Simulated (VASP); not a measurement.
# TlCl: band edges, masses and strain, part 2 of 3

Aim: the gap of TlCl, the masses at its band edges and their response to strain. The start is a computed cell from the Materials Project.

VASP 6.6.1, plane waves and PAW; the level of theory is named at each step.

So far, least gap on mesh and path (eV): step 3 (bands on a dense mesh, LDA) 2.14; step 5 (bands with spin-orbit coupling, LDA, spin-orbit coupling) 1.99; step 8 (bands on the mesh of the strain series, LDA) 2.14.

### 9. Strained cell, atoms relaxed, strain hydrostatic -0.5 %

Strain can move atoms inside the cell where symmetry leaves them free, so a relaxation comes before the gap is read.

Contents of INCAR:

```
SYSTEM = TlCl
PREC = Accurate
ENCUT = 400
EDIFF = 1E-06
NELM = 100
ISMEAR = 0
SIGMA = 0.02
LREAL = .FALSE.
ALGO = Normal
GGA = CA
NBANDS = 16
LORBIT = 11
LWAVE = .FALSE.
LCHARG = .FALSE.
KPAR = 4
IBRION = 2
NSW = 30
ISIF = 2
EDIFFG = -0.003
```

Contents of POSCAR:

```
TlCl
1.0
    0.0000000000      3.2034532450      3.2034532450
    3.2034532450      0.0000000000      3.2034532450
    3.2034532450      3.2034532450      0.0000000000
Tl Cl
1 1
Direct
    0.0000000000      0.0000000000      0.0000000000
    0.5000000000      0.5000000000      0.5000000000
```

Contents of KPOINTS:

```
Automatic mesh
0
Gamma
8 8 8
0 0 0
```

PAW data sets: Tl_d and Cl (LDA family, release 64).

Launch:

```sh
> mpirun -np 4 vasp_std
```

Wall time 5.6 s (4 MPI ranks of Intel Xeon 6975P-C (Granite Rapids), shared host); peak memory 0.59 GiB; 18 s of CPU time.

The forces vanish from the start, and no atom moves.

Numbers from this step:

| Quantity | Value |
| --- | --- |
| bands | 16 |
| free energy (TOTEN) | -6.909 eV |
| Fermi energy | 1.647 eV |
| pressure | -2.324 GPa |
| gap on the k-mesh | 2.091 eV |
| least direct gap on the k-mesh | 2.091 eV |

### 10. Bands of the strained cell, strain hydrostatic -0.5 %

The gap is read at the strained, relaxed geometry.

Edit INCAR of step 9 so:

```diff
@@ -10,3 +10,3 @@
 GGA = CA
-NBANDS = 16
+NBANDS = 22
 LORBIT = 11
@@ -15,5 +15,2 @@
 KPAR = 4
-IBRION = 2
-NSW = 30
 ISIF = 2
-EDIFFG = -0.003
```

POSCAR is that of step 9.

KPOINTS is that of step 9.

Contents of KPOINTS_OPT:

```
Line mode
16
Line-mode
Reciprocal
  0.00000000   0.00000000   0.00000000 GAMMA
  0.50000000   0.00000000   0.50000000 X

  0.50000000   0.00000000   0.50000000 X
  0.50000000   0.25000000   0.75000000 W

  0.50000000   0.25000000   0.75000000 W
  0.37500000   0.37500000   0.75000000 K

  0.37500000   0.37500000   0.75000000 K
  0.00000000   0.00000000   0.00000000 GAMMA

  0.00000000   0.00000000   0.00000000 GAMMA
  0.50000000   0.50000000   0.50000000 L

  0.50000000   0.50000000   0.50000000 L
  0.62500000   0.25000000   0.62500000 U

  0.62500000   0.25000000   0.62500000 U
  0.50000000   0.25000000   0.75000000 W

  0.50000000   0.25000000   0.75000000 W
  0.50000000   0.50000000   0.50000000 L

  0.50000000   0.50000000   0.50000000 L
  0.37500000   0.37500000   0.75000000 K

  0.62500000   0.25000000   0.62500000 U
  0.50000000   0.00000000   0.50000000 X
```

Launch:

```sh
> mpirun -np 4 vasp_std
```

Elapsed: 25 s, on 4 MPI ranks; peak memory 0.72 GiB.

Numbers from this step:

```
bands                             : 22
Fermi energy                      : 1.637 eV
pressure                          : -2.321 GPa
least gap on mesh and path        : 2.091 eV
least direct gap on mesh and path : 2.091 eV
```

The electronic bands at the labelled points (eV, zero at the valence-band top; v1 is the highest filled band, c1 the lowest empty one):

```tsv
point	v4	v3	v2	v1	c1	c2	c3	c4
Γ	-4.17	-1.91	-1.91	-1.91	6.77	6.77	6.77	8.69
0.53 of the way	-4.57	-2.17	-2.17	-1.20	3.76	6.01	6.01	6.82
X	-3.66	-3.23	-2.40	-2.40	4.81	6.08	6.08	6.15
0.47 of the way	-4.03	-3.12	-2.51	-1.72	4.79	5.19	5.25	7.49
W	-4.30	-2.82	-2.82	-0.96	4.17	4.83	4.83	9.58
0.47 of the way	-4.34	-2.94	-2.51	-1.12	4.16	4.78	5.08	8.58
K	-4.39	-3.00	-2.15	-1.42	4.14	4.77	5.40	7.94
0.47 of the way	-4.84	-2.28	-1.71	-0.61	3.26	4.93	5.20	9.52
Γ	-4.17	-1.91	-1.91	-1.91	6.77	6.77	6.77	8.69
0.47 of the way	-4.73	-1.83	-1.83	-1.09	4.12	5.51	5.51	8.34
L	-5.20	-1.73	-1.73	0.00	2.09	4.55	4.55	9.08
0.47 of the way	-4.98	-2.22	-1.87	-0.53	2.78	4.71	4.81	9.28
U	-4.39	-3.00	-2.15	-1.42	4.14	4.77	5.40	7.94
0.47 of the way	-4.35	-2.96	-2.45	-1.17	4.16	4.78	5.13	8.45
W	-4.30	-2.82	-2.82	-0.96	4.17	4.83	4.83	9.58
0.53 of the way	-4.91	-2.29	-2.00	-0.60	2.94	4.75	4.86	9.52
L	-5.20	-1.73	-1.73	0.00	2.09	4.55	4.55	9.08
0.47 of the way	-4.98	-2.22	-1.87	-0.53	2.78	4.71	4.81	9.28
K	-4.39	-3.00	-2.15	-1.42	4.14	4.77	5.40	7.94
jump to U	-4.39	-3.00	-2.15	-1.42	4.14	4.77	5.40	7.94
0.47 of the way	-3.97	-3.16	-2.32	-2.02	4.79	5.10	5.84	7.01
X	-3.66	-3.23	-2.40	-2.40	4.81	6.08	6.08	6.15
```

Of the projections kept (Tl, Cl), the largest for each band there; the rest of the weight can lie on other orbitals:

```tsv
point	v4	v3	v2	v1	c1	c2	c3	c4
Γ	Tl 0.88	Cl 0.98	Cl 0.98	Cl 0.98	Tl 0.91	Tl 0.91	Tl 0.91	Tl 1.00
X	Tl 0.99	Cl 0.89	Cl 0.94	Cl 0.94	Cl 0.61	Tl 0.69	Tl 0.69	Tl 1.00
W	Tl 0.81	Cl 0.91	Cl 0.91	Cl 0.73	Tl 0.92	Cl 0.53	Cl 0.53	Tl 0.92
K	Tl 0.78	Cl 0.90	Cl 0.94	Cl 0.65	Tl 0.63	Cl 0.57	Tl 0.78	Tl 0.92
Γ	Tl 0.88	Cl 0.98	Cl 0.98	Cl 0.98	Tl 0.91	Tl 0.91	Tl 0.91	Tl 1.00
L	Tl 0.72	Cl 0.96	Cl 0.96	Cl 0.62	Tl 0.81	Tl 1.00	Tl 1.00	Tl 0.54
```

The path shows a direct gap of 2.09 eV (valence top at L, conduction bottom at L).

### 11. Strained cell, atoms relaxed, strain hydrostatic 0.5 %

Edit INCAR of step 10 so:

```diff
@@ -10,3 +10,3 @@
 GGA = CA
-NBANDS = 22
+NBANDS = 16
 LORBIT = 11
@@ -15,2 +15,5 @@
 KPAR = 4
+IBRION = 2
+NSW = 30
 ISIF = 2
+EDIFFG = -0.003
```

Contents of POSCAR:

```
TlCl
1.0
    0.0000000000      3.2356487550      3.2356487550
    3.2356487550      0.0000000000      3.2356487550
    3.2356487550      3.2356487550      0.0000000000
Tl Cl
1 1
Direct
    0.0000000000      0.0000000000      0.0000000000
    0.5000000000      0.5000000000      0.5000000000
```

KPOINTS is that of step 10.

Launch:

```sh
> mpirun -np 4 vasp_std
```

Run time: 6 s. Hardware: 4 MPI ranks; peak memory 0.57 GiB; 19 s of CPU time.

The forces vanish from the start, and no atom moves.

### 12. Bands of the strained cell, strain hydrostatic 0.5 %

Edit INCAR of step 11 so:

```diff
@@ -10,3 +10,3 @@
 GGA = CA
-NBANDS = 16
+NBANDS = 22
 LORBIT = 11
@@ -15,5 +15,2 @@
 KPAR = 4
-IBRION = 2
-NSW = 30
 ISIF = 2
-EDIFFG = -0.003
```

POSCAR is that of step 11.

KPOINTS is that of step 11.

KPOINTS_OPT is that of step 10.

Launch:

```sh
> mpirun -np 4 vasp_std
```

The job ended after 27 s (4 MPI ranks; peak memory 0.65 GiB; 1.7 min of CPU time).

The electronic bands at the labelled points (eV, zero at the valence-band top; v1 is the highest filled band, c1 the lowest empty one):

```tsv
point	v4	v3	v2	v1	c1	c2	c3	c4
Γ	-4.10	-1.75	-1.75	-1.75	6.70	6.70	6.70	8.75
0.47 of the way	-4.45	-1.95	-1.95	-1.01	3.88	6.03	6.03	7.11
X	-3.60	-3.01	-2.22	-2.22	4.80	6.03	6.03	6.26
0.53 of the way	-3.98	-2.88	-2.35	-1.47	4.78	4.99	5.19	7.74
W	-4.18	-2.62	-2.62	-0.89	4.21	4.84	4.84	9.58
0.53 of the way	-4.22	-2.75	-2.27	-1.09	4.19	4.79	5.14	8.47
K	-4.25	-2.79	-1.98	-1.32	4.17	4.77	5.39	7.98
0.47 of the way	-4.69	-2.10	-1.57	-0.56	3.32	4.97	5.23	9.49
Γ	-4.10	-1.75	-1.75	-1.75	6.70	6.70	6.70	8.75
0.47 of the way	-4.59	-1.69	-1.69	-1.01	4.14	5.52	5.52	8.37
L	-5.02	-1.59	-1.59	0.00	2.19	4.60	4.60	9.05
0.47 of the way	-4.81	-2.05	-1.72	-0.49	2.85	4.74	4.85	9.27
U	-4.25	-2.79	-1.98	-1.32	4.17	4.77	5.39	7.98
0.47 of the way	-4.22	-2.75	-2.27	-1.09	4.19	4.79	5.14	8.47
W	-4.18	-2.62	-2.62	-0.89	4.21	4.84	4.84	9.58
0.53 of the way	-4.75	-2.12	-1.85	-0.56	3.01	4.77	4.89	9.51
L	-5.02	-1.59	-1.59	0.00	2.19	4.60	4.60	9.05
0.47 of the way	-4.81	-2.05	-1.72	-0.49	2.85	4.74	4.85	9.27
K	-4.25	-2.79	-1.98	-1.32	4.17	4.77	5.39	7.98
jump to U	-4.25	-2.79	-1.98	-1.32	4.17	4.77	5.39	7.98
0.47 of the way	-3.87	-2.94	-2.15	-1.88	4.79	5.11	5.81	7.06
X	-3.60	-3.01	-2.22	-2.22	4.80	6.03	6.03	6.26
```

Of the projections kept (Tl, Cl), the largest for each band there; the rest of the weight can lie on other orbitals:

```tsv
point	v4	v3	v2	v1	c1	c2	c3	c4
Γ	Tl 0.89	Cl 0.98	Cl 0.98	Cl 0.98	Tl 0.91	Tl 0.91	Tl 0.91	Tl 1.00
X	Tl 0.99	Cl 0.89	Cl 0.94	Cl 0.94	Cl 0.60	Tl 0.69	Tl 0.69	Tl 1.00
W	Tl 0.83	Cl 0.91	Cl 0.91	Cl 0.75	Tl 0.92	Cl 0.52	Cl 0.52	Tl 0.93
K	Tl 0.80	Cl 0.90	Cl 0.95	Cl 0.67	Tl 0.64	Cl 0.56	Tl 0.78	Tl 0.92
Γ	Tl 0.89	Cl 0.98	Cl 0.98	Cl 0.98	Tl 0.91	Tl 0.91	Tl 0.91	Tl 1.00
L	Tl 0.74	Cl 0.97	Cl 0.97	Cl 0.63	Tl 0.82	Tl 1.00	Tl 1.00	Tl 0.53
```

The path shows a direct gap of 2.19 eV (valence top at L, conduction bottom at L).

### 13. Strained cell, atoms relaxed, strain along x -0.5 %

Edit INCAR of step 12 so:

```diff
@@ -10,3 +10,3 @@
 GGA = CA
-NBANDS = 22
+NBANDS = 16
 LORBIT = 11
@@ -15,2 +15,5 @@
 KPAR = 4
+IBRION = 2
+NSW = 30
 ISIF = 2
+EDIFFG = -0.003
```

Contents of POSCAR:

```
TlCl
1.0
    0.0000000000      3.2195510000      3.2195510000
    3.2034532450      0.0000000000      3.2195510000
    3.2034532450      3.2195510000      0.0000000000
Tl Cl
1 1
Direct
    0.0000000000      0.0000000000      0.0000000000
    0.5000000000      0.5000000000      0.5000000000
```

KPOINTS is that of step 12.

Launch:

```sh
> mpirun -np 4 vasp_std
```

The job ended after 11 s (4 MPI ranks; peak memory 0.64 GiB).

The run keeps the 16 symmetry operations of its start, so it cannot find a distortion of lower symmetry.

The forces vanish from the start, and no atom moves.

### 14. Bands of the strained cell, strain along x -0.5 %

Edit INCAR of step 13 so:

```diff
@@ -10,3 +10,3 @@
 GGA = CA
-NBANDS = 16
+NBANDS = 22
 LORBIT = 11
@@ -15,5 +15,2 @@
 KPAR = 4
-IBRION = 2
-NSW = 30
 ISIF = 2
-EDIFFG = -0.003
```

POSCAR is that of step 13.

KPOINTS is that of step 13.

Contents of KPOINTS_OPT:

```
Line mode
16
Line-mode
Reciprocal
  0.00000000   0.00000000   0.00000000 GAMMA
  0.50000000   0.00000000   0.50000000 X

  0.50000000   0.00000000   0.50000000 X
  0.75251888   0.25251888   0.50000000 Y

  0.75251888   0.25251888   0.50000000 Y
  0.75251888   0.37625944   0.37625944 S

  0.75251888   0.37625944   0.37625944 S
  0.00000000   0.00000000   0.00000000 GAMMA

  0.00000000   0.00000000   0.00000000 GAMMA
  0.00000000  -0.50000000  -0.50000000 Z

  0.00000000  -0.50000000  -0.50000000 Z
  0.24748112  -0.37625944  -0.37625944 S1

  0.24748112  -0.37625944  -0.37625944 S1
  0.50000000   0.00000000   0.00000000 N

  0.50000000   0.00000000   0.00000000 N
  0.50000000  -0.25000000   0.25000000 P

  0.50000000  -0.25000000   0.25000000 P
  0.24748112  -0.50000000  -0.25251888 Y1

  0.24748112  -0.50000000  -0.25251888 Y1
  0.00000000  -0.50000000  -0.50000000 Z

  0.50000000   0.00000000   0.50000000 X
  0.50000000  -0.25000000   0.25000000 P
```

Launch:

```sh
> mpirun -np 4 vasp_std
```

Elapsed: 30 s, on 4 MPI ranks; peak memory 0.83 GiB.

Electronic bands along the path, in eV, zero at the valence-band top; v1 is the highest filled band, c1 the lowest empty one:

```tsv
point	v4	v3	v2	v1	c1	c2	c3	c4
Γ	-4.15	-1.87	-1.85	-1.85	6.73	6.73	6.79	8.71
0.53 of the way	-4.51	-2.13	-2.10	-1.18	3.77	5.99	6.04	6.86
X	-3.64	-3.15	-2.35	-2.33	4.79	6.04	6.10	6.20
0.47 of the way	-3.99	-3.05	-2.46	-1.67	4.77	5.16	5.28	7.53
Y	-4.25	-2.77	-2.75	-0.95	4.18	4.83	4.87	9.51
0.47 of the way	-4.29	-2.89	-2.45	-1.12	4.18	4.82	5.07	8.53
S	-4.33	-2.94	-2.10	-1.41	4.16	4.80	5.39	7.91
0.47 of the way	-4.78	-2.23	-1.67	-0.60	3.27	4.93	5.24	9.52
Γ	-4.15	-1.87	-1.85	-1.85	6.73	6.73	6.79	8.71
0.47 of the way	-4.54	-2.06	-2.06	-1.04	3.87	6.02	6.02	7.05
Z	-3.64	-3.16	-2.34	-2.34	4.84	6.04	6.04	6.18
0.47 of the way	-3.87	-3.11	-2.28	-2.05	4.83	5.23	5.87	6.89
S1	-4.33	-2.94	-2.10	-1.41	4.16	4.80	5.39	7.91
0.53 of the way	-4.92	-2.17	-1.82	-0.53	2.81	4.75	4.82	9.25
N	-5.14	-1.69	-1.68	0.00	2.13	4.55	4.58	9.07
0.53 of the way	-4.78	-2.33	-2.06	-0.67	3.16	4.77	4.92	9.59
P	-4.27	-2.74	-2.74	-0.92	4.20	4.82	4.82	9.61
0.53 of the way	-4.35	-2.92	-2.10	-1.37	4.14	4.76	5.39	7.99
Y1	-4.25	-2.77	-2.75	-0.95	4.18	4.83	4.87	9.51
0.47 of the way	-4.04	-3.03	-2.48	-1.56	4.82	5.00	5.16	7.69
Z	-3.64	-3.16	-2.34	-2.34	4.84	6.04	6.04	6.18
jump to X	-3.64	-3.15	-2.35	-2.33	4.79	6.04	6.10	6.20
0.47 of the way	-4.00	-3.05	-2.43	-1.67	4.77	5.21	5.24	7.51
P	-4.27	-2.74	-2.74	-0.92	4.20	4.82	4.82	9.61
```

Of the projections kept (Tl, Cl), the largest for each band there; the rest of the weight can lie on other orbitals:

```tsv
point	v4	v3	v2	v1	c1	c2	c3	c4
Γ	Tl 0.88	Cl 0.97	Cl 0.98	Cl 0.98	Tl 0.91	Tl 0.91	Tl 0.91	Tl 1.00
X	Tl 0.99	Cl 0.89	Cl 0.94	Cl 0.94	Cl 0.60	Tl 0.69	Tl 0.68	Tl 1.00
Y	Tl 0.82	Cl 0.91	Cl 0.91	Cl 0.74	Tl 0.92	Cl 0.52	Cl 0.53	Tl 0.92
S	Tl 0.79	Cl 0.90	Cl 0.95	Cl 0.66	Tl 0.64	Cl 0.57	Tl 0.78	Tl 0.93
Γ	Tl 0.88	Cl 0.97	Cl 0.98	Cl 0.98	Tl 0.91	Tl 0.91	Tl 0.91	Tl 1.00
Z	Tl 0.99	Cl 0.89	Cl 0.94	Cl 0.94	Cl 0.61	Tl 0.69	Tl 0.69	Tl 1.00
```

On this path the gap is direct, 2.13 eV, with the valence top at N and the conduction bottom at N.

### 15. Strained cell, atoms relaxed, strain along x 0.5 %

Edit INCAR of step 14 so:

```diff
@@ -10,3 +10,3 @@
 GGA = CA
-NBANDS = 22
+NBANDS = 16
 LORBIT = 11
@@ -15,2 +15,5 @@
 KPAR = 4
+IBRION = 2
+NSW = 30
 ISIF = 2
+EDIFFG = -0.003
```

Contents of POSCAR:

```
TlCl
1.0
    0.0000000000      3.2195510000      3.2195510000
    3.2356487550      0.0000000000      3.2195510000
    3.2356487550      3.2195510000      0.0000000000
Tl Cl
1 1
Direct
    0.0000000000      0.0000000000      0.0000000000
    0.5000000000      0.5000000000      0.5000000000
```

KPOINTS is that of step 14.

Launch:

```sh
> mpirun -np 4 vasp_std
```

Elapsed: 10 s, on 4 MPI ranks; peak memory 0.65 GiB.

The forces vanish from the start, and no atom moves.

### 16. Bands of the strained cell, strain along x 0.5 %

Edit INCAR of step 15 so:

```diff
@@ -10,3 +10,3 @@
 GGA = CA
-NBANDS = 16
+NBANDS = 22
 LORBIT = 11
@@ -15,5 +15,2 @@
 KPAR = 4
-IBRION = 2
-NSW = 30
 ISIF = 2
-EDIFFG = -0.003
```

POSCAR is that of step 15.

KPOINTS is that of step 15.

Contents of KPOINTS_OPT:

```
Line mode
16
Line-mode
Reciprocal
  0.00000000   0.00000000   0.00000000 GAMMA
 -0.50000000  -0.50000000   0.00000000 X

 -0.50000000  -0.50000000   0.00000000 X
 -0.74751863  -0.50000000  -0.24751863 Y

 -0.74751863  -0.50000000  -0.24751863 Y
 -0.74751863  -0.37375931  -0.37375931 S

 -0.74751863  -0.37375931  -0.37375931 S
  0.00000000   0.00000000   0.00000000 GAMMA

  0.00000000   0.00000000   0.00000000 GAMMA
  0.00000000   0.50000000   0.50000000 Z

  0.00000000   0.50000000   0.50000000 Z
 -0.25248137   0.37375931   0.37375931 S1

 -0.25248137   0.37375931   0.37375931 S1
 -0.50000000   0.00000000   0.00000000 N

 -0.50000000   0.00000000   0.00000000 N
 -0.50000000  -0.25000000   0.25000000 P

 -0.50000000  -0.25000000   0.25000000 P
 -0.25248137   0.24751863   0.50000000 Y1

 -0.25248137   0.24751863   0.50000000 Y1
  0.00000000   0.50000000   0.50000000 Z

 -0.50000000  -0.50000000   0.00000000 X
 -0.50000000  -0.25000000   0.25000000 P
```

Launch:

```sh
> mpirun -np 4 vasp_std
```

The job ended after 31 s (4 MPI ranks; peak memory 0.86 GiB; 2 min of CPU time).

[end of part 2 of 3]

[Lines on the potential files, build, host, timing and source positions are cut from VASP's logs without a mark.]

[Logs are printed without paths, hosts, clocks, repeated set-up lines and the standing remarks that a program may print on its own settings, such as how far it seeks lower states.]

[Hosts, paths, dates, database ids (printed as entryN), source tags and the programs' standing remarks are cut or masked in the printed files.]

[In band tables of VASP the shares of atoms and orbitals are scaled to a sum of 1 inside the atoms' spheres.]
